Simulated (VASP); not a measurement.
# MgZn3S4 (P1) in VASP: single point with PBEsol

Aim: the single point of MgZn3S4 with PBEsol.

All numbers are computed with VASP 6.6.1; they aren't measurements. Logs are shortened: lines on timing, memory, paths and dates and some standing lists are left out, and cuts for length are marked.

**1. The cell of the first run**

The typed cell holds 8 atoms: a = 5.455 Å, b = 5.455 Å, c = 5.455 Å, α = 90.00°, β = 90.00°, γ = 90.00°.

**2. Single point, PBEsol**

Contents of INCAR:

```
  PREC = Accurate
  ENCUT = 520
  EDIFF = 1E-6
  ISMEAR = 0
  SIGMA = 0.01
  LREAL = F
  LASPH = T
  NELM = 100
  ALGO = Normal
  ISIF = 2
  LWAVE = F
  LCHARG = F
  GGA = PS
  NBANDS = 41
```

Contents of KPOINTS:

```
Automatic mesh
0
Gamma
  2 2 2
```

Contents of POSCAR:

```
MgZn3S4
1.0
    5.4547994700      0.0000000000      0.0000000000
    0.0000000000      5.4547994700      0.0000000000
    0.0000000000      0.0000000000      5.4547994700
Mg Zn S
1 3 4
Direct
    0.5036493120      0.4892135842      0.4969236752
    0.0038679699     -0.0003860820      0.5098697056
   -0.0092511192      0.5087968889     -0.0082131342
    0.5064637142     -0.0111857458     -0.0007382490
    0.7654063221      0.7487771132      0.2462997966
    0.7671182090      0.2404598019      0.7840178220
    0.2406805250      0.7768364398      0.7491899606
    0.2241779935      0.2404242369      0.2363901748
```

Potentials or basis: VASP PAW PBE potentials, release 64 (Mg, Zn, S).

Started as:

```
cat potpaw_PBE.64/Mg/POTCAR potpaw_PBE.64/Zn/POTCAR potpaw_PBE.64/S/POTCAR > POTCAR
mpirun -np 1 vasp_std > vasp.out
```

OUTCAR:

```text
PREC = Accurate
   ENCUT = 520
   EDIFF = 1E-6
   ISMEAR = 0
   LREAL = F
   LASPH = T
   NELM = 100
   ISIF = 2
   GGA = PS

 ion  position               nearest neighbor table
   1  0.504  0.489  0.497-   5 2.43   8 2.49   6 2.52   7 2.53
   2  0.004  1.000  0.510-   7 2.20   8 2.32   6 2.37   5 2.37
   3  0.991  0.509  0.992-   6 2.22   5 2.27   8 2.35   7 2.40
   4  0.506  0.989  0.999-   6 2.30   7 2.30   5 2.35   8 2.43
   5  0.765  0.749  0.246-   3 2.27   4 2.35   2 2.37   1 2.43
   6  0.767  0.240  0.784-   3 2.22   4 2.30   2 2.37   1 2.52
   7  0.241  0.777  0.749-   2 2.20   4 2.30   3 2.40   1 2.53
   8  0.224  0.240  0.236-   2 2.32   3 2.35   4 2.43   1 2.49

  LATTYP: Found a simple cubic cell.
 ALAT       =     5.4547994700

  Lattice vectors:

 A1 = (   5.4547994700,   0.0000000000,   0.0000000000)
 A2 = (   0.0000000000,   5.4547994700,   0.0000000000)
 A3 = (   0.0000000000,   0.0000000000,   5.4547994700)

Analysis of symmetry for initial positions (statically):
=====================================================================
 Subroutine PRICEL returns:
 Original cell was already a primitive cell.

 Routine SETGRP: Setting up the symmetry group for a
 simple cubic supercell.

 Subroutine GETGRP returns: Found  1 space group operations
 (whereof  1 operations were pure point group operations)
 out of a pool of 48 trial point group operations.

The static configuration has the point symmetry C_1 .

Analysis of symmetry for dynamics (positions and initial velocities):
=====================================================================
 Subroutine PRICEL returns:
 Original cell was already a primitive cell.

 Routine SETGRP: Setting up the symmetry group for a
 simple cubic supercell.

 Subroutine GETGRP returns: Found  1 space group operations
 (whereof  1 operations were pure point group operations)
 out of a pool of 48 trial point group operations.

The dynamic configuration has the point symmetry C_1 .

 Subroutine INISYM returns: Found  1 space group operations
 (whereof  1 operations are pure point group operations),
 and found     1 'primitive' translations

----------------------------------------------------------------------------------------

                                     Primitive cell

  volume of cell :     162.3067

  direct lattice vectors                    reciprocal lattice vectors
     5.454799470  0.000000000  0.000000000     0.183324796  0.000000000  0.000000000
     0.000000000  5.454799470  0.000000000     0.000000000  0.183324796  0.000000000
     0.000000000  0.000000000  5.454799470     0.000000000  0.000000000  0.183324796

  length of vectors
     5.454799470  5.454799470  5.454799470     0.183324796  0.183324796  0.183324796

  position of ions in fractional coordinates (direct lattice)
     0.503649312  0.489213584  0.496923675
     0.003867970  0.999613918  0.509869706
     0.990748881  0.508796889  0.991786866
     0.506463714  0.988814254  0.999261751
     0.765406322  0.748777113  0.246299797
     0.767118209  0.240459802  0.784017822
     0.240680525  0.776836440  0.749189961
     0.224177993  0.240424237  0.236390175

  ion indices of the primitive-cell ions
   primitive index   ion index
                 1           1
                 2           2
                 3           3
                 4           4
                 5           5
                 6           6
                 7           7
                 8           8

----------------------------------------------------------------------------------------

 KPOINTS: Automatic mesh

Automatic generation of k-mesh.
 Grid dimensions read from file:
 generate k-points for:    2    2    2

 Generating k-lattice:

  Cartesian coordinates                     Fractional coordinates (reciprocal lattice)
     0.091662398  0.000000000  0.000000000     0.500000000  0.000000000  0.000000000
     0.000000000  0.091662398  0.000000000     0.000000000  0.500000000  0.000000000
     0.000000000  0.000000000  0.091662398     0.000000000  0.000000000  0.500000000

  Length of vectors
     0.091662398  0.091662398  0.091662398

  Shift w.r.t. Gamma in fractional coordinates (k-lattice)
     0.000000000  0.000000000  0.000000000

 Subroutine IBZKPT returns following result:
 ===========================================

 Found      8 irreducible k-points:

 Following reciprocal coordinates:
            Coordinates               Weight
  0.000000  0.000000  0.000000      1.000000
  0.500000  0.000000  0.000000      1.000000
  0.000000  0.500000  0.000000      1.000000
  0.000000  0.000000  0.500000      1.000000
  0.500000  0.500000  0.000000      1.000000
  0.000000  0.500000  0.500000      1.000000
  0.500000  0.000000  0.500000      1.000000
  0.500000  0.500000  0.500000      1.000000
   k-points           NKPTS =      8   k-points in BZ     NKDIM =      8   number of bands    NBANDS=     41
   number of dos      NEDOS =    301   number of ions     NIONS =      8
   total plane-waves  NPLWV =  74088
   dimension x,y,z NGX =    42 NGY =   42 NGZ =   42
   dimension x,y,z NGXF=    84 NGYF=   84 NGZF=   84
   ions per type =               1   3   4
   NGX,Y,Z   is equivalent  to a cutoff of  12.80, 12.80, 12.80 a.u.
   NGXF,Y,Z  is equivalent  to a cutoff of  25.60, 25.60, 25.60 a.u.
 SYSTEM =  unknown system
   PREC   = accura    normal or accurate (medium, high low for compatibility)
   ISTART =      0    job   : 0-new  1-cont  2-samecut
   ICHARG =      2    charge: 1-file 2-atom 10-const
   ISPIN  =      1    spin polarized calculation?
   LNONCOLLINEAR =      F non collinear calculations
   LSORBIT =      F    spin-orbit coupling
   LASPH  =      T    aspherical Exc in radial PAW
   ENCUT  =  520.0 eV  38.22 Ry    6.18 a.u.  10.14 10.14 10.14*2*pi/ulx,y,z
   NELM   =    100;   NELMIN=  2; NELMDL= -5     # of ELM steps
   EDIFF  = 0.1E-05   stopping-criterion for ELM
   LREAL  =      F    real-space projection
   EDIFFG = 0.1E-04   stopping-criterion for IOM
   NSW    =      0    number of steps for IOM
   IBRION =     -1    ionic relax: 0-MD 1-quasi-New 2-CG
   NFREE  =      0    steps in history (QN), initial steepest desc. (CG)
   ISIF   =      2    stress and relaxation
   ISYM   =      2    0-nonsym 1-usesym 2-fastsym
   POTIM  = 0.5000    time-step for ionic-motion
   TEBEG  =    0.0;   TEEND  =   0.0 temperature during run
   PSTRESS=    0.0 pullay stress
   NELECT =      62.0000    total number of electrons
   NUPDOWN=      -1.0000    fix difference up-down
   EMIN   =  10.00;   EMAX   =-10.00  energy-range for DOS
   EFERMI =   0.00;   METHOD = LEGACY
   ISMEAR =     0;   SIGMA  =   0.01  broadening in eV -4-tet -1-fermi 0-gaus
   EFERMI_NEDOS =   21; number of points for ismear=-14 and -15
   IALGO  =     38    algorithm
   IMIX   =      4    mixing-type and parameters
     AMIX     =   0.40;   BMIX     =  1.00
     AMIX_MAG =   1.60;   BMIX_MAG =  1.00
  volume/ion in A,a.u.               =      20.29       136.91
  Fermi-wavevector in a.u.,A,eV,Ry     =   1.187845  2.244702 19.197505  1.410977
  Thomas-Fermi vector in A             =   2.323988
   LORBIT       =      0    0 simple, 1 ext, 2 COOP (PROOUT), +10 PAW based schemes
   GGA     = PS    functional components
   LHFCALC =     F    Hartree Fock is set to
   AEXX    =    0.0000 exact exchange contribution
   IVDW    =     0    specifies the selected vdW correction
   LEPSILON=     F    determine dielectric tensor
   LRPA    =     F    only Hartree local field effects (RPA)
 non-spin polarized calculation
 Gauss-broadening in eV      SIGMA  =   0.01
  energy-cutoff  :      520.00
  volume of cell :      162.31
 maximum number of plane-waves:      4416
 NGX is ok and might be reduce to    42
   NGX = 21   NGY = 21   NGZ = 21

 number of electron      61.9999991 magnetization

 Free energy of the ion-electron system (eV)
  ---------------------------------------------------
  ext. energy  EPLUGINS =         0.00000000
  ---------------------------------------------------
  free energy    TOTEN  =       -31.12288149 eV

  energy without entropy =      -31.12288149  energy(sigma->0) =      -31.12288149

 E-fermi :   2.0761     XC(G=0):  -9.5262

 val. band max:        1.9734481217   @ k =   0.0000   0.0000   0.0000
 cond. band min:       4.0731667399   @ k =   0.0000   0.0000   0.0000
 fundamental gap:      2.0997186182
 Fermi energy:         2.0760883031

 k-point     1 :       0.0000    0.0000    0.0000
  band No.  band energies     occupation
      1     -10.9324      2.00000
      2      -9.7944      2.00000
      3      -9.7435      2.00000
      4      -9.4642      2.00000
      5      -4.3670      2.00000
      6      -4.3257      2.00000
[... 33 lines left out ...]
     40       8.6110      0.00000
     41       8.6563      0.00000

 k-point     2 :       0.5000    0.0000    0.0000
  band No.  band energies     occupation
      1     -10.5310      2.00000
      2     -10.2270      2.00000
      3      -9.7435      2.00000
      4      -9.5275      2.00000
      5      -4.4001      2.00000
      6      -4.3344      2.00000
[... 33 lines left out ...]
     40       9.5034      0.00000
     41       9.6357      0.00000

 k-point     3 :       0.0000    0.5000    0.0000
  band No.  band energies     occupation
      1     -10.4907      2.00000
      2     -10.2755      2.00000
      3      -9.7459      2.00000
      4      -9.5201      2.00000
      5      -4.3737      2.00000
      6      -4.3338      2.00000
[... 33 lines left out ...]
     40       9.4494      0.00000
     41       9.6153      0.00000

 k-point     4 :       0.0000    0.0000    0.5000
  band No.  band energies     occupation
      1     -10.5216      2.00000
      2     -10.2245      2.00000
      3      -9.7745      2.00000
      4      -9.5111      2.00000
      5      -4.3959      2.00000
      6      -4.3186      2.00000
[... 33 lines left out ...]
     40       9.4623      0.00000
     41       9.5655      0.00000

 k-point     5 :       0.5000    0.5000    0.0000
  band No.  band energies     occupation
      1     -10.1879      2.00000
      2     -10.1509      2.00000
      3     -10.0275      2.00000
      4      -9.6814      2.00000
      5      -4.3585      2.00000
      6      -4.3025      2.00000
[... 33 lines left out ...]
     40       8.9994      0.00000
     41       9.1187      0.00000

 k-point     6 :       0.0000    0.5000    0.5000
  band No.  band energies     occupation
      1     -10.2253      2.00000
      2     -10.0911      2.00000
      3     -10.0350      2.00000
      4      -9.6974      2.00000
      5      -4.3500      2.00000
      6      -4.3273      2.00000
[... 33 lines left out ...]
     40       9.0603      0.00000
     41       9.2947      0.00000

 k-point     7 :       0.5000    0.0000    0.5000
  band No.  band energies     occupation
      1     -10.2358      2.00000
      2     -10.1314      2.00000
      3      -9.9765      2.00000
      4      -9.7034      2.00000
      5      -4.3551      2.00000
      6      -4.3032      2.00000
[... 33 lines left out ...]
     40       8.9421      0.00000
     41       9.0269      0.00000

 k-point     8 :       0.5000    0.5000    0.5000
  band No.  band energies     occupation
      1     -10.1203      2.00000
      2     -10.1128      2.00000
      3     -10.0156      2.00000
      4      -9.7044      2.00000
      5      -4.3591      2.00000
      6      -4.3290      2.00000
[... 33 lines left out ...]
     40       8.8941      0.00000
     41       9.0527      0.00000

------------------------ aborting loop because EDIFF is reached ----------------------------------------

  FORCE on cell =-STRESS in cart. coord.  units (eV):
  Direction    XX          YY          ZZ          XY          YZ          ZX
  --------------------------------------------------------------------------------------
  -------------------------------------------------------------------------------------
  Total       -0.0713485      0.0975211     -0.0691784      0.3143305     -0.0901308      0.9300047
  in kB       -0.7043026      0.9626593     -0.6828806      3.1028499     -0.8897081      9.1803530
  external PRESSURE =      -0.1415080 kB  Pullay stress =       0.0000000 kB

 VOLUME and BASIS-vectors are now :
 -----------------------------------------------------------------------------
  energy-cutoff  :      520.00
  volume of cell :      162.31
      direct lattice vectors                 reciprocal lattice vectors
     5.454799470  0.000000000  0.000000000     0.183324796  0.000000000  0.000000000
     0.000000000  5.454799470  0.000000000     0.000000000  0.183324796  0.000000000
     0.000000000  0.000000000  5.454799470     0.000000000  0.000000000  0.183324796

 POSITION                                       TOTAL-FORCE (eV/Angst)
 -----------------------------------------------------------------------------------
      2.74731      2.66856      2.71062        -0.248619     -0.125227      0.172703
      0.02110      5.45269      2.78124        -0.490771      0.510673     -0.539607
      5.40434      2.77538      5.41000         0.763408      0.276208      0.229130
      2.76266      5.39378      5.45077        -0.262848      0.230315      0.473291
      4.17514      4.08443      1.34352        -0.457480      0.351138      0.304313
      4.18448      1.31166      4.27666        -0.727008     -0.120643     -1.216122
      1.31286      4.23749      4.08668         0.644365     -1.247906      0.390046
      1.22285      1.31147      1.28946         0.778953      0.125442      0.186245
 -----------------------------------------------------------------------------------
    total drift:                                0.001713     -0.000465     -0.000366

  FREE ENERGIE OF THE ION-ELECTRON SYSTEM (eV)
  ---------------------------------------------------
  free  energy   TOTEN  =       -31.1228814928 eV

  energy  without entropy=      -31.1228814928  energy(sigma->0) =      -31.12288149
```

It took 1.9 min on 1 thread of Intel Xeon 8259CL, shared host; peak memory 0.27 GiB.

Results:

```
Free energy            : -31.1229 eV
Pressure               : 0.0 GPa
Largest force          : 1.458 eV/Å
Band gap on the k mesh : 2.10 eV
```

Forces in eV/Å, atoms in the order of the input:
```
Mg  -0.249 -0.125  0.173
Zn  -0.491  0.511 -0.540
Zn   0.763  0.276  0.229
Zn  -0.263  0.230  0.473
S   -0.457  0.351  0.304
S   -0.727 -0.121 -1.216
S    0.644 -1.248  0.390
S    0.779  0.125  0.186
```

Caveat: the k points lie up to 0.58 Å⁻¹ apart; the PAW data sets were made with another functional, which shifts forces and pressure a little.
